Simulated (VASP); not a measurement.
A run of VASP 6.6.1 is set up as follows.

POSCAR

```
RbCaH3
1.0
    4.5470000000      0.0000000000      0.0000000000
    0.0000000000      4.5470000000      0.0000000000
    0.0000000000      0.0000000000      4.5470000000
Rb Ca H
1 1 3
Direct
    0.0031743472      0.0031743472      0.0031743472
    0.5000000000      0.5000000000      0.5000000000
    0.0000000000      0.5000000000      0.5000000000
    0.5000000000      0.0000000000      0.5000000000
    0.5000000000      0.5000000000      0.0000000000
```

File INCAR.step1:

```
SYSTEM = RbCaH3
PREC = Accurate ; ENCUT = 520
ISMEAR = 0 ; SIGMA = 0.05
LREAL = .FALSE. ; LASPH = .TRUE.
NELM = 100 ; NBANDS = 19
GGA = PE ; ALGO = Normal
EDIFF = 1E-4 ; LWAVE = .TRUE.
LCHARG = .FALSE.
```

File INCAR.step2:

```
SYSTEM = RbCaH3
PREC = Accurate ; ENCUT = 520
EDIFF = 1E-6 ; ISMEAR = 0
SIGMA = 0.05 ; LREAL = .FALSE.
LASPH = .TRUE. ; NELM = 100
ALGO = Normal ; ISIF = 2
LWAVE = .FALSE. ; LCHARG = .FALSE.
METAGGA = R2SCAN ; LMIXTAU = .TRUE.
NBANDS = 19 ; ISTART = 1
```

The input KPOINTS:

```
Automatic mesh
0
G
  6 6 6
  0 0 0
```

Potentials or basis: VASP PAW PBE potentials, release 64 (Rb_sv, Ca_sv, H).

Launch:

```bash
$ cat potpaw_PBE.64/Rb_sv/POTCAR potpaw_PBE.64/Ca_sv/POTCAR potpaw_PBE.64/H/POTCAR > POTCAR
$ cp INCAR.step1 INCAR
$ mpirun -np 1 vasp_std > vasp.out
$ cp INCAR.step2 INCAR
$ mpirun -np 1 vasp_std > vasp.out
```

**Question.** Predict the band gap on the k mesh.

**Answer.** 3.78 eV, direct.

**Question.** Predict the pressure.

**Answer.** -0.5 GPa.

Forces in eV/Å, atoms in the order of the input:
```
Rb  -0.016 -0.016 -0.016
Ca   0.013  0.013  0.013
H    0.004 -0.001 -0.001
H   -0.001  0.004 -0.001
H   -0.001 -0.001  0.004
```

Caveat: the cell differs from its parent crystal (all Rb atoms moved +0.025 Å, as atom 1 along Cartesian [1 1 1]); the PAW data sets were made with another functional, which shifts forces and pressure a little. A k mesh can miss the band edges.

Timing: the r2SCAN single point behind this (5 atoms in its input) took 90 s of wall time on one MPI rank of Intel Xeon 6975P-C (Granite Rapids). The host was shared, so the time is rough.
